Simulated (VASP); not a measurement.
# TePt: how cutoff and mesh change the relaxed cell

Aim: test the relaxed volume of TePt against cutoff and mesh. The starting structure is a measured crystal structure from the Crystallography Open Database. The first relaxation on each setting starts from this cell expanded by 3 % in volume.

Method: Kohn-Sham DFT with plane waves and PAW; PBEsol, in VASP 6.6.1.

The database entry behind the starting cell differs from later determinations by our own check (c about 0.8 % long), so it need not match the best structure at ambient conditions.

## 1. The structure

It takes space group R-3m (No. 166, trigonal). The conventional cell has a = 3.963 Å, b = 3.963 Å, c = 19.980 Å, α = 90.00°, β = 90.00°, γ = 120.00°. Nearest to Pt lie 3 Te at 2.60 Å and 3 Pt at 2.72 Å. Nearest to Te lie 3 Pt at 2.60 Å. Farther neighbours and most contacts between anions are not listed.

Coordinates:

```
Pt Te
1.0
     1.98150    1.14402    6.66000
    -1.98150    1.14402    6.66000
     0.00000   -2.28804    6.66000
Pt Te
2 2
Cartesian
  0.0000 0.0000 12.5874
  0.0000 0.0000 7.3926
  0.0000 0.0000 18.0220
  0.0000 0.0000 1.9580
```

## 2. Reference relaxation

This run starts from the cell of an earlier relaxation, which isn't shown; the restart sets up the plane waves anew.

Contents of INCAR:

```
SYSTEM = TePt
PREC = Accurate
ENCUT = 450
EDIFF = 1E-06
NELM = 100
ISMEAR = 1
SIGMA = 0.15
LREAL = .FALSE.
ALGO = Normal
GGA = PS
NBANDS = 22
LASPH = .TRUE.
LORBIT = 11
LWAVE = .FALSE.
LCHARG = .FALSE.
KPAR = 16
IBRION = 2
NSW = 50
ISIF = 3
EDIFFG = -0.006
```

Contents of POSCAR:

```
TePt
1.0
    1.9783900835      1.1422240473      6.6378552320
   -1.9783900835      1.1422240473      6.6378552320
    0.0000000000     -2.2844480945      6.6378552320
Pt Te
2 2
Direct
    0.6301360531      0.6301360531      0.6301360531
    0.3698639469      0.3698639469      0.3698639469
    0.9015451519      0.9015451519      0.9015451519
    0.0984548481      0.0984548481      0.0984548481
```

Contents of KPOINTS:

```
Automatic mesh
0
Gamma
10 10 10
0 0 0
```

Potentials, in the order of the species: Pt and Te (PBE family, release 64).

Run with:

```sh
$ mpirun -np 16 vasp_std
```

Output:

```text
[banner, memory and clock lines left out]
running   16 mpi-ranks, on    1 nodes
 distrk:  each k-point on    1 cores,   16 groups
 distr:  one band on    1 cores,    1 groups

 POSCAR found type information on POSCAR PtTe
 POSCAR found :  2 types and       4 ions
|                                                                             |
|           W    W    AA    RRRRR   N    N  II  N    N   GGGG   !!!           |
|           W    W   A  A   R    R  NN   N  II  NN   N  G    G  !!!           |
|           W    W  A    A  R    R  N N  N  II  N N  N  G       !!!           |
|           W WW W  AAAAAA  RRRRR   N  N N  II  N  N N  G  GGG   !            |
|           WW  WW  A    A  R   R   N   NN  II  N   NN  G    G                |
|           W    W  A    A  R    R  N    N  II  N    N   GGGG   !!!           |
|                                                                             |
|     For optimal performance we recommend to set                             |
|       NCORE = 2 up to number-of-cores-per-socket                            |
|     NCORE specifies how many cores store one orbital (NPAR=cpu/NCORE).      |
|     This setting can greatly improve the performance of VASP for DFT.       |
|     The default, NCORE=1 might be grossly inefficient on modern             |
|     multi-core architectures or massively parallel machines. Do your        |
|     Unfortunately you need to use the default for GW and RPA                |
|     calculations (for HF NCORE is supported but not extensively tested      |
|     yet).                                                                   |
|                                                                             |

|                                                                             |
|               ----> ADVICE to this user running VASP <----                  |
|                                                                             |
|     You enforced a specific xc type in the INCAR file but a different       |
|     [... a line on the potential file left out ...]
|     I HOPE YOU KNOW WHAT YOU ARE DOING!                                     |
|                                                                             |

 LDA part: xc-table for (Slater+PW92), standard interpolation
 POSCAR, INCAR and KPOINTS ok, starting setup
 FFT: planning ... GRIDC
 FFT: planning ... GRID_SOFT
 FFT: planning ... GRID
 WAVECAR not read
 entering main loop
       N       E                     dE             d eps       ncg     rms          rms(c)
DAV:   1     0.152082017027E+03    0.15208E+03   -0.13054E+04  5104   0.115E+03
DAV:   2    -0.161204788583E+02   -0.16820E+03   -0.15669E+03  6094   0.226E+02
DAV:   3    -0.230178205313E+02   -0.68973E+01   -0.67722E+01  6146   0.455E+01
DAV:   4    -0.231176578425E+02   -0.99837E-01   -0.99790E-01  6218   0.612E+00
DAV:   5    -0.231193507454E+02   -0.16929E-02   -0.16927E-02  6202   0.751E-01    0.166E+01
DAV:   6    -0.225225829011E+02    0.59677E+00   -0.19616E+00  5542   0.115E+01    0.945E+00
DAV:   7    -0.224030033428E+02    0.11958E+00   -0.40777E-01  5236   0.558E+00    0.315E+00
DAV:   8    -0.223593916406E+02    0.43612E-01   -0.13090E-01  5530   0.306E+00    0.115E+00
DAV:   9    -0.223588054146E+02    0.58623E-03   -0.13204E-02  5964   0.713E-01    0.459E-01
DAV:  10    -0.223582234183E+02    0.58200E-03   -0.33395E-03  5788   0.399E-01    0.102E-01
DAV:  11    -0.223581884215E+02    0.34997E-04   -0.17610E-04  5928   0.824E-02    0.466E-02
DAV:  12    -0.223581880005E+02    0.42102E-06   -0.18235E-05  6088   0.303E-02    0.368E-02
DAV:  13    -0.223581869824E+02    0.10181E-05   -0.24288E-06  4268   0.122E-02    0.124E-02
DAV:  14    -0.223581865681E+02    0.41430E-06   -0.11986E-06  3140   0.704E-03
   1 F= -.22358187E+02 E0= -.22358102E+02  d E =-.223582E+02
 curvature:   0.00 expect dE= 0.000E+00 dE for cont linesearch  0.000E+00
 trial: gam= 0.00000 g(F)=  0.268E-05 g(S)=  0.115E-05 ort = 0.000E+00 (trialstep = 0.100E+01)
 search vector abs. value=  0.383E-05
 reached required accuracy - stopping structural energy minimisation
```

Elapsed: 57 s, on 16 MPI ranks of Intel Xeon 6975P-C (Granite Rapids), shared host; peak memory 8 GiB; 15 min of CPU time.

The logs omit lines about the potential files and the build; timing stands in the text.

OUTCAR, selected parts (step 2):

```text
ion  position               nearest neighbor table
   1  0.630  0.630  0.630-   3 2.60   3 2.60   3 2.60   2 2.71   2 2.71   2 2.71   4 3.53   4 3.53
                             4 3.53
   2  0.370  0.370  0.370-   4 2.60   4 2.60   4 2.60   1 2.71   1 2.71   1 2.71   3 3.53   3 3.53
                             3 3.53
   3  0.902  0.902  0.902-   1 2.60   1 2.60   1 2.60   2 3.53   2 3.53   2 3.53   4 3.55   4 3.55
                             4 3.55
   4  0.098  0.098  0.098-   2 2.60   2 2.60   2 2.60   1 3.53   1 3.53   1 3.53   3 3.55   3 3.55
                             3 3.55

  LATTYP: Found a trigonal (rhomboedric) cell.
 ALAT       =     7.0199590581
 COS(alpha) =     0.8411509250

 Subroutine GETGRP returns: Found 12 space group operations
 (whereof 12 operations were pure point group operations)

The static configuration has the point symmetry D_3d.

 Found    116 irreducible k-points:

   k-points           NKPTS =    116   k-points in BZ     NKDIM =    116   number of bands    NBANDS=     22

   dimension x,y,z NGX =    50 NGY =   50 NGZ =   50
   dimension x,y,z NGXF=   100 NGYF=  100 NGZF=  100

   ENCUT  =  450.0 eV  33.07 Ry    5.75 a.u.  12.14 12.14 12.14*2*pi/ulx,y,z

   NELECT =      32.0000    total number of electrons

 k-points in reciprocal lattice and weights: Automatic mesh
   0.00000000  0.00000000  0.00000000       0.001
   0.10000000  0.00000000  0.00000000       0.006
   0.20000000  0.00000000  0.00000000       0.006
   0.30000000  0.00000000  0.00000000       0.006
   0.40000000 -0.00000000  0.00000000       0.006
   0.50000000  0.00000000  0.00000000       0.003
   0.10000000  0.10000000  0.00000000       0.006
   0.20000000  0.10000000  0.00000000       0.012
   0.30000000  0.10000000  0.00000000       0.012
[...]
-0.40000000  0.50000000  0.40000000       0.006
   0.50000000  0.50000000  0.50000000       0.001

 average (electrostatic) potential at core
       1 -65.4536       2 -65.4536       3 -86.4023       4 -86.4023

 E-fermi :   8.3819

 k-point     1 :       0.0000    0.0000    0.0000
  band No.  band energies     occupation
    ...
      9       5.3331      2.00000
     10       5.3331      2.00000
     11       6.4469      2.00000
     12       6.4469      2.00000
     13       6.6592      2.00000
     14       9.0305     -0.00000
     15       9.0305     -0.00000
     16       9.2621     -0.00000
     17       9.6039     -0.00000
     18      11.2522     -0.00000
    ...

 k-point     2 :       0.1000    0.0000    0.0000
  band No.  band energies     occupation
    ...
     10       5.1747      2.00000
     11       6.4293      2.00000
     12       6.4624      2.00000
     13       6.7177      2.00000
     14       8.0393      2.00575
     15       8.9758     -0.00000
     16       9.5589     -0.00000
     17      10.2573     -0.00000
     18      10.5119     -0.00000
     19      10.9707     -0.00000
    ...

 k-point     3 :       0.2000    0.0000    0.0000
  band No.  band energies     occupation
    ...
     10       4.8383      2.00000
     11       6.3028      2.00000
     12       6.3816      2.00000
     13       6.6571      2.00000
     14       7.0631      2.00000
     15       8.5795     -0.06858
     16       8.8360     -0.00016
     17       9.7766     -0.00000
     18      10.3528     -0.00000
     19      11.3493     -0.00000
    ...

  Total        0.0063297      0.0063297     -0.0039129      0.0000000     -0.0000000      0.0000000
  in kB        0.1126804      0.1126804     -0.0696578      0.0000000     -0.0000000      0.0000000
  external PRESSURE =       0.0519010 kB  Pullay stress =       0.0000000 kB

  energy-cutoff  :      450.00
  volume of cell :       90.00
      direct lattice vectors                 reciprocal lattice vectors
     1.978390083  1.142224047  6.637855232     0.252730745  0.145914164  0.050217024
    -1.978390083  1.142224047  6.637855232    -0.252730745  0.145914164  0.050217024
     0.000000000 -2.284448095  6.637855232     0.000000000 -0.291828327  0.050217024

 POSITION                                       TOTAL-FORCE (eV/Angst)
 -----------------------------------------------------------------------------------
      0.00000      0.00000     12.54826         0.000000      0.000000      0.004554
      0.00000      0.00000      7.36531         0.000000     -0.000000     -0.004554
      0.00000      0.00000     17.95298         0.000000     -0.000000     -0.002649
      0.00000      0.00000      1.96059         0.000000      0.000000      0.002649
 -----------------------------------------------------------------------------------
    total drift:                               -0.000000      0.000000     -0.000000

  FREE ENERGIE OF THE ION-ELECTRON SYSTEM (eV)
  ---------------------------------------------------
  free  energy   TOTEN  =       -22.3581865681 eV

  energy  without entropy=      -22.3579336407  energy(sigma->0) =      -22.35810226

 reached required accuracy - stopping structural energy minimisation

 total charge
# of ion       s       p       d       tot
------------------------------------------
    1        0.685   0.595   8.138   9.417
    2        0.685   0.595   8.138   9.417
    3        1.393   1.844   0.090   3.327
    4        1.393   1.844   0.090   3.327
--------------------------------------------------
tot          4.155   4.877  16.457  25.488

[... 3 further parts left out ...]
```

The PAW data sets were made with PBE, which is usual practice but a small mismatch for other functionals. The run keeps the 12 symmetry operations of its start, so it cannot find a distortion of lower symmetry.

The reference relaxation ends at 22.500 Å³ an atom.

## 3. Relaxation with a cutoff of 230 eV

Against step 2 the input has ENCUT = 230. This run starts from the cell of an earlier relaxation, which isn't shown; the restart sets up the plane waves anew.

Edit INCAR of step 2 so:

```diff
@@ -2,3 +2,3 @@
 PREC = Accurate
-ENCUT = 450
+ENCUT = 230
 EDIFF = 1E-06
```

Contents of POSCAR:

```
TePt
1.0
    1.9746376393      1.1400575725      6.5824645636
   -1.9746376393      1.1400575725      6.5824645636
    0.0000000000     -2.2801151451      6.5824645636
Pt Te
2 2
Direct
    0.6299489970      0.6299489970      0.6299489970
    0.3700510030      0.3700510030      0.3700510030
    0.9007554932      0.9007554932      0.9007554932
    0.0992445068      0.0992445068      0.0992445068
```

KPOINTS is that of step 2.

Run with:

```sh
$ mpirun -np 16 vasp_std
```

Output:

```text
[banner, memory and clock lines left out]
running   16 mpi-ranks, on    1 nodes
[...]
[... a notice as in an earlier step ...]

 [... a notice as in an earlier step ...]

 LDA part: xc-table for (Slater+PW92), standard interpolation
 POSCAR, INCAR and KPOINTS ok, starting setup
[...]
entering main loop
       N       E                     dE             d eps       ncg     rms          rms(c)
DAV:   1     0.925103599162E+02    0.92510E+02   -0.86604E+03  5136   0.661E+02
DAV:   2    -0.192129604985E+02   -0.11172E+03   -0.10421E+03  6508   0.168E+02
DAV:   3    -0.230588924846E+02   -0.38459E+01   -0.37993E+01  6118   0.318E+01
DAV:   4    -0.231045910641E+02   -0.45699E-01   -0.45684E-01  5848   0.385E+00
[...]
DAV:  12    -0.223471040832E+02    0.10640E-05   -0.15970E-05  5902   0.273E-02    0.423E-02
DAV:  13    -0.223471028855E+02    0.11977E-05   -0.34335E-06  5204   0.139E-02    0.109E-02
DAV:  14    -0.223471023952E+02    0.49030E-06   -0.11275E-06  3056   0.729E-03
   1 F= -.22347102E+02 E0= -.22346807E+02  d E =-.223471E+02
[... from here on, the cycles between the ionic steps are left out ...]
   2 F= -.22344513E+02 E0= -.22344134E+02  d E =0.258948E-02
   3 F= -.22347937E+02 E0= -.22347614E+02  d E =-.834666E-03
   4 F= -.22348282E+02 E0= -.22347931E+02  d E =-.344603E-03
   5 F= -.22348504E+02 E0= -.22348092E+02  d E =-.566712E-03
   6 F= -.22348564E+02 E0= -.22348118E+02  d E =-.605881E-04
   7 F= -.22348566E+02 E0= -.22348122E+02  d E =-.618962E-04
   8 F= -.22348600E+02 E0= -.22348143E+02  d E =-.343155E-04
   9 F= -.22348601E+02 E0= -.22348142E+02  d E =-.353534E-04
  10 F= -.22348601E+02 E0= -.22348141E+02  d E =-.352085E-04
  11 F= -.22348606E+02 E0= -.22348148E+02  d E =-.477706E-05
  12 F= -.22348611E+02 E0= -.22348156E+02  d E =-.103391E-04
[...]
reached required accuracy - stopping structural energy minimisation
```

Run time: 44 s. Hardware: 16 MPI ranks; peak memory 4.9 GiB; 11 min of CPU time.

From OUTCAR (step 3):

```text
  Total       -0.0140563     -0.0140563      0.0011092      0.0000000     -0.0000000      0.0000000
  in kB       -0.2552606     -0.2552606      0.0201436      0.0000000     -0.0000000      0.0000000
  external PRESSURE =      -0.1634592 kB  Pullay stress =       0.0000000 kB

 POSITION                                       TOTAL-FORCE (eV/Angst)
 -----------------------------------------------------------------------------------
     -0.00000     -0.00000     12.36280         0.000000      0.000000     -0.002400
     -0.00000     -0.00000      7.26684        -0.000000     -0.000000      0.002400
     -0.00000     -0.00000     17.67185        -0.000000     -0.000000      0.002421
     -0.00000     -0.00000      1.95778         0.000000      0.000000     -0.002421
 -----------------------------------------------------------------------------------
    total drift:                               -0.000000      0.000000      0.000000

  FREE ENERGIE OF THE ION-ELECTRON SYSTEM (eV)
  ---------------------------------------------------
  free  energy   TOTEN  =       -22.3486112168 eV

  energy  without entropy=      -22.3472469152  energy(sigma->0) =      -22.34815645

[... 2 parts as in an earlier step ...]

[... 2 further parts left out ...]
[key lines of the parts left out:]
E-fermi :   8.6544
```

Logs of long relaxations may skip ionic steps without a mark.

With a cutoff of 230 eV the cell ends at 22.057 Å³ an atom, -1.97 % from the reference, a by -0.3 % and c by -1.4 %.

## 4. Relaxation with a 6×6×6 mesh

Against step 2 the input has a 6×6×6 mesh. This run starts from the cell of an earlier relaxation, which isn't shown; the restart sets up the plane waves anew.

Edit INCAR of step 3 so:

```diff
@@ -2,3 +2,3 @@
 PREC = Accurate
-ENCUT = 230
+ENCUT = 450
 EDIFF = 1E-06
```

Contents of POSCAR:

```
TePt
1.0
    1.9840465330      1.1454897999      6.6280863692
   -1.9840465330      1.1454897999      6.6280863692
    0.0000000000     -2.2909795998      6.6280863692
Pt Te
2 2
Direct
    0.6304965601      0.6304965601      0.6304965601
    0.3695034399      0.3695034399      0.3695034399
    0.9022112827      0.9022112827      0.9022112827
    0.0977887173      0.0977887173      0.0977887173
```

Contents of KPOINTS:

```
Automatic mesh
0
Gamma
6 6 6
0 0 0
```

Run with:

```sh
$ mpirun -np 16 vasp_std
```

Output:

```text
[... set-up lines as in an earlier step ...]
 entering main loop
       N       E                     dE             d eps       ncg     rms          rms(c)
DAV:   1     0.152441731584E+03    0.15244E+03   -0.13043E+04  1408   0.114E+03
DAV:   2    -0.163438618671E+02   -0.16879E+03   -0.15748E+03  1728   0.225E+02
DAV:   3    -0.230187415813E+02   -0.66749E+01   -0.65378E+01  1718   0.451E+01
DAV:   4    -0.231147890344E+02   -0.96047E-01   -0.95988E-01  1750   0.595E+00
[...]
DAV:  11    -0.223525976792E+02    0.38645E-04   -0.19673E-04  1638   0.832E-02    0.461E-02
DAV:  12    -0.223525984191E+02   -0.73991E-06   -0.16840E-05  1680   0.285E-02    0.349E-02
DAV:  13    -0.223525975950E+02    0.82408E-06   -0.19635E-06  1150   0.111E-02
   1 F= -.22352598E+02 E0= -.22350495E+02  d E =-.223526E+02
[...]
reached required accuracy - stopping structural energy minimisation
```

Run time: 14 s. Hardware: 16 MPI ranks; peak memory 6.3 GiB; 3.5 min of CPU time.

Parts of OUTCAR (step 4):

```text
  Total       -0.0020724     -0.0020724      0.0101862      0.0000000      0.0000000      0.0000000
  in kB       -0.0367360     -0.0367360      0.1805684      0.0000000      0.0000000      0.0000000
  external PRESSURE =       0.0356988 kB  Pullay stress =       0.0000000 kB

 POSITION                                       TOTAL-FORCE (eV/Angst)
 -----------------------------------------------------------------------------------
      0.00000      0.00000     12.53696         0.000000      0.000000      0.005187
      0.00000      0.00000      7.34730         0.000000     -0.000000     -0.005187
      0.00000      0.00000     17.93980         0.000000     -0.000000     -0.005390
      0.00000      0.00000      1.94446         0.000000      0.000000      0.005390
 -----------------------------------------------------------------------------------
    total drift:                               -0.000000     -0.000000     -0.000000

  FREE ENERGIE OF THE ION-ELECTRON SYSTEM (eV)
  ---------------------------------------------------
  free  energy   TOTEN  =       -22.3525975950 eV

  energy  without entropy=      -22.3462892275  energy(sigma->0) =      -22.35049481

[... 1 part as in an earlier step ...]

[... 3 further parts left out ...]
[key lines of the parts left out:]
E-fermi :   8.3346
```

With a 6×6×6 mesh the cell ends at 22.596 Å³ an atom, +0.42 % from the reference.

(Continued in part 2 of 2.)

[Lines on the potential files, build, host, timing and source positions are cut from VASP's logs without a mark.]

[Logs are printed without paths, hosts, clocks, repeated set-up lines and the standing remarks that a program may print on its own settings, such as how far it seeks lower states.]

[Hosts, paths, dates, database ids (printed as entryN), source tags and the programs' standing remarks are cut or masked in the printed files.]
